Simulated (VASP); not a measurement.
# Mg2ZnP2 (P3m1) in VASP: a series of runs

Aim: see how the results for Mg2ZnP2 move with the level of theory and the settings. Levels: r2SCAN, SCAN, r2SCAN+rVV10. Tasks: relaxation of cell and atoms.

Program: VASP 6.6.1. These are calculated values, not measurements. Logs are shortened: lines on timing, memory, paths and dates and some standing lists are left out, and cuts for length are marked.

## Step 1: The structure

Symmetry: P3m1, No. 156, trigonal system. Conventional cell: a = 4.014 Å, b = 4.014 Å, c = 6.544 Å, α = 90.00°, β = 90.00°, γ = 120.00°. Zn (site symmetry 3m) is surrounded by 4 P at 2.44 to 2.65 Å. Around P (site symmetry 3m) lie 3 Zn at 2.44 Å and 1 Mg at 2.56 Å. Around P (site symmetry 3m) lie 6 Mg at 2.47 to 2.75 Å and 1 Zn at 2.65 Å. Mg (site symmetry 3m) has 6 P at 2.75 to 2.83 Å as nearest neighbours. Mg (site symmetry 3m) has 4 P at 2.47 to 2.56 Å as nearest neighbours.

The cell comes from a database or a generator and needn't be the stable form of this composition.

## Step 2: Relaxation of cell and atoms, r2SCAN

File INCAR:

```
PREC = Accurate
ENCUT = 600
EDIFF = 1E-6
ISMEAR = 0
SIGMA = 0.05
LREAL = F
LASPH = T
NELM = 100
ALGO = Normal
ISIF = 3
LWAVE = F
LCHARG = F
METAGGA = R2SCAN
LMIXTAU = T
IBRION = 2
NSW = 60
EDIFFG = -0.02
```

File KPOINTS:

```
Automatic mesh
0
Gamma
  8 8 4
```

File POSCAR:

```
Mg2ZnP2
1.0
    4.0140657204      0.0000000000      0.0000000000
   -2.0070328602      3.4762828863      0.0000000000
    0.0000000000      0.0000000000      6.5438780301
Zn P Mg
1 2 2
Direct
    0.0000000000      0.0000000000      0.3614166800
    0.6666666667      0.3333333333      0.2434484000
    0.0000000000      0.0000000000      0.7667080000
    0.3333333333      0.6666666667      0.9942739100
    0.6666666667      0.3333333333      0.6341530100
```

Potentials or basis: VASP PAW PBE potentials, release 64 (Zn, P, Mg).

Command:

```console
$ cat potpaw_PBE.64/Zn/POTCAR potpaw_PBE.64/P/POTCAR potpaw_PBE.64/Mg/POTCAR > POTCAR
$ mpirun -np 1 vasp_std > vasp.out
```

OUTCAR:

```text
PREC = Accurate
   ENCUT = 600
   EDIFF = 1E-6
   ISMEAR = 0
   LREAL = F
   LASPH = T
   NELM = 100
   ISIF = 3
   METAGGA = R2SCAN
   IBRION = 2
   NSW = 60
   EDIFFG = -0.02

 ion  position               nearest neighbor table
   1  0.000  0.000  0.361-   2 2.44   2 2.44   2 2.44   3 2.65   5 2.93   5 2.93   5 2.93   4 3.34
                             4 3.34   4 3.34
   2  0.667  0.333  0.243-   1 2.44   1 2.44   1 2.44   5 2.56   4 2.83   4 2.83   4 2.83
   3  0.000  0.000  0.767-   5 2.47   5 2.47   5 2.47   1 2.65   4 2.75   4 2.75   4 2.75
   4  0.333  0.667  0.994-   3 2.75   3 2.75   3 2.75   2 2.83   2 2.83   2 2.83   5 3.31   5 3.31
                             5 3.31   1 3.34   1 3.34   1 3.34
   5  0.667  0.333  0.634-   3 2.47   3 2.47   3 2.47   2 2.56   1 2.93   1 2.93   1 2.93   4 3.31
                             4 3.31   4 3.31

  LATTYP: Found a hexagonal cell.
 ALAT       =     4.0140657204
 C/A-ratio  =     1.6302368934

  Lattice vectors:

 A1 = (   4.0140657204,   0.0000000000,   0.0000000000)
 A2 = (  -2.0070328602,   3.4762828863,   0.0000000000)
 A3 = (   0.0000000000,   0.0000000000,   6.5438780301)

Analysis of symmetry for initial positions (statically):
=====================================================================
 Subroutine PRICEL returns:
 Original cell was already a primitive cell.

 Routine SETGRP: Setting up the symmetry group for a
 hexagonal supercell.

 Subroutine GETGRP returns: Found  6 space group operations
 (whereof  6 operations were pure point group operations)
 out of a pool of 24 trial point group operations.

The static configuration has the point symmetry C_3v.

Analysis of symmetry for dynamics (positions and initial velocities):
=====================================================================
 Subroutine PRICEL returns:
 Original cell was already a primitive cell.

 Routine SETGRP: Setting up the symmetry group for a
 hexagonal supercell.

 Subroutine GETGRP returns: Found  6 space group operations
 (whereof  6 operations were pure point group operations)
 out of a pool of 24 trial point group operations.

The dynamic configuration has the point symmetry C_3v.

 Subroutine INISYM returns: Found  6 space group operations
 (whereof  6 operations are pure point group operations),
 and found     1 'primitive' translations

----------------------------------------------------------------------------------------

                                     Primitive cell
[... 110 lines left out ...]
   EMIN   =  10.00;   EMAX   =-10.00  energy-range for DOS
   EFERMI =   0.00;   METHOD = LEGACY
   ISMEAR =     0;   SIGMA  =   0.05  broadening in eV -4-tet -1-fermi 0-gaus
   EFERMI_NEDOS =   21; number of points for ismear=-14 and -15
   IALGO  =     38    algorithm
   IMIX   =      4    mixing-type and parameters
     AMIX     =   0.40;   BMIX     =  1.00
     AMIX_MAG =   1.60;   BMIX_MAG =  1.00
  volume/ion in A,a.u.               =      18.26       123.24
  Fermi-wavevector in a.u.,A,eV,Ry     =   1.077013  2.035260 15.782178  1.159957
  Thomas-Fermi vector in A             =   2.212913
   LORBIT       =      0    0 simple, 1 ext, 2 COOP (PROOUT), +10 PAW based schemes
   METAGGA = R2SCAN    functional components
   LHFCALC =     F    Hartree Fock is set to
   AEXX    =    0.0000 exact exchange contribution
   IVDW    =     0    specifies the selected vdW correction
   LEPSILON=     F    determine dielectric tensor
   LRPA    =     F    only Hartree local field effects (RPA)
 conjugate gradient relaxation of ions
 non-spin polarized calculation
 Gauss-broadening in eV      SIGMA  =   0.05
  energy-cutoff  :      600.00
  volume of cell :       91.31
 maximum number of plane-waves:      3068
   NGX = 17   NGY = 17   NGZ = 27

--------------------------------------- Ionic step        1  -------------------------------------------

 number of electron      25.9999993 magnetization

 Free energy of the ion-electron system (eV)
  ---------------------------------------------------
  ext. energy  EPLUGINS =         0.00000000
  ---------------------------------------------------
  free energy    TOTEN  =       -38.34328240 eV

  energy without entropy =      -38.34328240  energy(sigma->0) =      -38.34328240

------------------------ aborting loop because EDIFF is reached ----------------------------------------

  FORCE on cell =-STRESS in cart. coord.  units (eV):
  Direction    XX          YY          ZZ          XY          YZ          ZX
  --------------------------------------------------------------------------------------
  -------------------------------------------------------------------------------------
  Total       -0.1361080     -0.1361080     -0.1492626     -0.0000000      0.0000000      0.0000000
  in kB       -2.3881386     -2.3881386     -2.6189482     -0.0000000      0.0000000      0.0000000
  external PRESSURE =      -2.4650751 kB  Pullay stress =       0.0000000 kB
[... 143 lines left out ...]
--------------------------------------- Ionic step        5  -------------------------------------------

 number of electron      25.9999992 magnetization

 Free energy of the ion-electron system (eV)
  ---------------------------------------------------
  ext. energy  EPLUGINS =         0.00000000
  ---------------------------------------------------
  free energy    TOTEN  =       -38.34359036 eV

  energy without entropy =      -38.34359036  energy(sigma->0) =      -38.34359036

 E-fermi :   4.2405     XC(G=0): -10.2202

 val. band max:        3.9822979091   @ k =   0.0000   0.0000   0.0000
 cond. band min:       5.4872744766   @ k =   0.0000   0.3750   0.2500
 fundamental gap:      1.5049765675
 Fermi energy:         4.2404721104

 k-point     1 :       0.0000    0.0000    0.0000
  band No.  band energies     occupation
      1      -8.0547      2.00000
      2      -6.5487      2.00000
      3      -3.4180      2.00000
      4      -3.4178      2.00000
      5      -3.1743      2.00000
      6      -3.1742      2.00000
[... 457 lines left out ...]
      4      -3.2751      2.00000
      5      -3.2567      2.00000
      6      -3.1445      2.00000
[... 9 lines left out ...]
     16       8.6738      0.00000
     17       8.9865      0.00000

 [... further k-points ...]

------------------------ aborting loop because EDIFF is reached ----------------------------------------

  FORCE on cell =-STRESS in cart. coord.  units (eV):
  Direction    XX          YY          ZZ          XY          YZ          ZX
  --------------------------------------------------------------------------------------
  -------------------------------------------------------------------------------------
  Total        0.0023461      0.0023461      0.0234042     -0.0000000      0.0000000      0.0000000
  in kB        0.0412787      0.0412787      0.4117948     -0.0000000      0.0000000      0.0000000
  external PRESSURE =       0.1647840 kB  Pullay stress =       0.0000000 kB
[... 20 lines left out ...]
  FREE ENERGIE OF THE ION-ELECTRON SYSTEM (eV)
  ---------------------------------------------------
  free  energy   TOTEN  =       -38.3435903644 eV

  energy  without entropy=      -38.3435903644  energy(sigma->0) =      -38.34359036

 reached required accuracy - stopping structural energy minimisation
```

OSZICAR:

```text
N       E                     dE             d eps       ncg     rms          rms(c)
DAV:   1     0.105936753978E+03    0.10594E+03   -0.12869E+04  1190   0.171E+03
DAV:   2    -0.323456298405E+02   -0.13828E+03   -0.13509E+03  1308   0.303E+02
DAV:   3    -0.424261242879E+02   -0.10080E+02   -0.99020E+01  1457   0.800E+01
[... 45 lines left out ...]
DAV:   1    -0.383435803049E+02   -0.25303E-04   -0.70386E-03  1191   0.487E-01    0.281E-02
DAV:   2    -0.383435946167E+02   -0.14312E-04   -0.35224E-04  1508   0.127E-01    0.142E-02
DAV:   3    -0.383435923612E+02    0.22554E-05   -0.13863E-05  1407   0.263E-02    0.846E-03
DAV:   4    -0.383435905457E+02    0.18155E-05   -0.47427E-06  1399   0.159E-02    0.321E-03
DAV:   5    -0.383435903644E+02    0.18124E-06   -0.15439E-06   832   0.113E-02
   5 F= -.38343590E+02 E0= -.38343590E+02  d E =-.104771E-03
```

It took 9.1 min on 1 thread of Intel Xeon Platinum 8488C (Sapphire Rapids), shared host; peak memory 0.29 GiB.

What came out:

```yaml
Free_energy: -38.3436 eV
Relaxed_volume: 18.21 Å³/atom
Relaxed_cell: a = 4.011 Å, b = 4.011 Å, c = 6.536 Å, α = 90.00°, β = 90.00°, γ = 120.00°
Space_group_after_relaxing_to_0.05_Å: P3m1 (No. 156)
Energy_gained_by_relaxing: 0.1 meV/atom
Ionic_steps: 5
Pressure_after_relaxing: 0.0 GPa
Largest_force_after_relaxing: 0.011 eV/Å
Band_gap_on_the_k_mesh: 1.51 eV, indirect (least direct gap 1.90 eV)
```

Forces in eV/Å, atoms in the order of the input:
```
Zn   0.000  0.000 -0.005
P    0.000  0.000  0.011
P    0.000  0.000 -0.001
Mg   0.000  0.000 -0.003
Mg   0.000  0.000 -0.002
```

Step by step:
```csv
step,energy change (eV),largest force (eV/Å),pressure (GPa),volume (Å³)
1,0.0000,0.0321,-0.25,91.31
2,-0.0002,0.0328,0.15,90.94
3,-0.0002,0.0323,0.03,91.05
4,-0.0003,0.0213,0.03,91.06
5,-0.0003,0.0114,0.02,91.06
```

Final structure:
```
Zn P Mg
1.0
     4.01086    0.00000    0.00000
    -2.00543    3.47351    0.00000
     0.00000    0.00000    6.53608
Zn P Mg
1 2 2
Direct
  0.00000 0.00000 0.36152
  0.66667 0.33333 0.24321
  0.00000 0.00000 0.76759
  0.33333 0.66667 0.99361
  0.66667 0.33333 0.63407
```

Levels at points of the mesh, in eV from the valence-band top:
| k point | band 10 | band 11 | band 12 | band 13 | band 14 | band 15 | band 16 | band 17 |
| --- | --- | --- | --- | --- | --- | --- | --- | --- |
| (0.00, 0.00, 0.00) | -1.05 | -0.10 | -0.10 | 0.00 | 1.90 | 3.04 | 4.46 | 4.46 |
| (0.50, 0.00, 0.00) | -3.59 | -2.45 | -2.11 | -1.01 | 1.60 | 3.09 | 3.45 | 4.58 |
| (0.00, 0.00, 0.50) | -0.78 | -0.78 | -0.40 | -0.40 | 2.55 | 3.59 | 4.22 | 4.22 |
| (0.50, 0.00, 0.50) | -1.98 | -1.91 | -1.71 | -1.48 | 1.58 | 2.28 | 2.97 | 3.63 |

Caveat: the PAW data sets were made with another functional, which shifts forces and pressure a little.

## Step 3: Relaxation of cell and atoms, SCAN

File INCAR:

```
SYSTEM = Mg2ZnP2
  PREC = Accurate
  ENCUT = 600
  EDIFF = 1E-6
  ISMEAR = 0
  SIGMA = 0.05
  LREAL = .FALSE.
  LASPH = .TRUE.
  NELM = 60
  ALGO = Normal
  ISIF = 3
  LWAVE = .FALSE.
  LCHARG = .FALSE.
  METAGGA = SCAN
  LMIXTAU = .TRUE.
  IBRION = 2
  NSW = 60
  EDIFFG = -0.005
```

File KPOINTS:

```
regular mesh
0
G
  8 8 4
  0 0 0
```

POSCAR is that of step 2.

Potentials or basis: VASP PAW PBE potentials, release 64 (Zn, P, Mg).

Command:

```console
$ cat potpaw_PBE.64/Zn/POTCAR potpaw_PBE.64/P/POTCAR potpaw_PBE.64/Mg/POTCAR > POTCAR
$ mpirun -np 1 vasp_std > vasp.out
```

Run time: 20 min. Hardware: 1 thread of Intel Xeon Platinum 8488C (Sapphire Rapids), shared host; peak memory 0.28 GiB.

Results (log left out):

- Free energy: -47.3075 eV
- Relaxed volume: 18.08 Å³/atom
- Relaxed cell: a = 4.001 Å, b = 4.001 Å, c = 6.522 Å, α = 90.00°, β = 90.00°, γ = 120.00°
- Space group after relaxing (to 0.05 Å): P3m1 (No. 156)
- Energy gained by relaxing: 0.6 meV/atom
- Ionic steps: 16
- Pressure after relaxing: 0.0 GPa
- Largest force after relaxing: 0.004 eV/Å
- Band gap on the k mesh: 1.48 eV, indirect (least direct gap 1.89 eV)

Forces on the atoms (eV/Å):
```
Zn   0.000  0.000  0.003
P    0.000  0.000 -0.004
P    0.000  0.000  0.001
Mg   0.000  0.000  0.002
Mg   0.000  0.000 -0.001
```

Step by step:
| step | energy change (eV) | largest force (eV/Å) | pressure (GPa) | volume (Å³) |
| --- | --- | --- | --- | --- |
| 1 | 0.0000 | 0.0452 | -0.73 | 91.31 |
| 2 | -0.0023 | 0.0499 | 0.20 | 90.22 |
| 3 | -0.0024 | 0.0456 | 0.05 | 90.39 |
| 4 | -0.0024 | 0.0447 | 0.02 | 90.42 |
| 5 | -0.0026 | 0.0469 | 0.03 | 90.40 |
| 6 | -0.0028 | 0.0404 | 0.00 | 90.37 |
| 7 | -0.0029 | 0.0313 | 0.02 | 90.36 |
| 8 | -0.0029 | 0.0301 | 0.01 | 90.36 |
| 9 | -0.0029 | 0.0316 | 0.01 | 90.36 |
| 10 | -0.0029 | 0.0308 | 0.01 | 90.36 |
| 11 | -0.0030 | 0.0142 | 0.00 | 90.39 |
| 12 | -0.0030 | 0.0093 | 0.00 | 90.39 |
| 13 | -0.0030 | 0.0064 | 0.00 | 90.41 |
| 14 | -0.0030 | 0.0055 | 0.01 | 90.41 |
| 15 | -0.0030 | 0.0059 | 0.00 | 90.41 |
| 16 | -0.0031 | 0.0043 | 0.01 | 90.40 |

Final structure:
```
Zn P Mg
1.0
     4.00079    0.00000    0.00000
    -2.00039    3.46479    0.00000
     0.00000    0.00000    6.52150
Zn P Mg
1 2 2
Direct
  0.00000 0.00000 0.36317
  0.66667 0.33333 0.24302
  0.00000 0.00000 0.76741
  0.33333 0.66667 0.99331
  0.66667 0.33333 0.63309
```

Levels at points of the mesh, in eV from the valence-band top:
```tsv
k point	band 9	band 10	band 11	band 12	band 13	band 14	band 15	band 16	band 17
(0.00, 0.00, 0.00)	-1.06	-1.06	-0.09	-0.09	0.00	1.89	3.06	4.46	4.46
(0.50, 0.00, 0.00)	-4.30	-3.63	-2.47	-2.14	-1.00	1.59	3.09	3.45	4.55
(0.00, 0.00, 0.50)	-2.81	-0.80	-0.80	-0.39	-0.39	2.55	3.60	4.21	4.21
(0.50, 0.00, 0.50)	-4.99	-1.99	-1.94	-1.71	-1.49	1.55	2.27	2.96	3.64
```

Caveat: the PAW data sets were made with another functional, which shifts forces and pressure a little. SCAN opens gaps a little over a GGA but as a rule still falls short of measured ones.

[end of part 1 of 2]
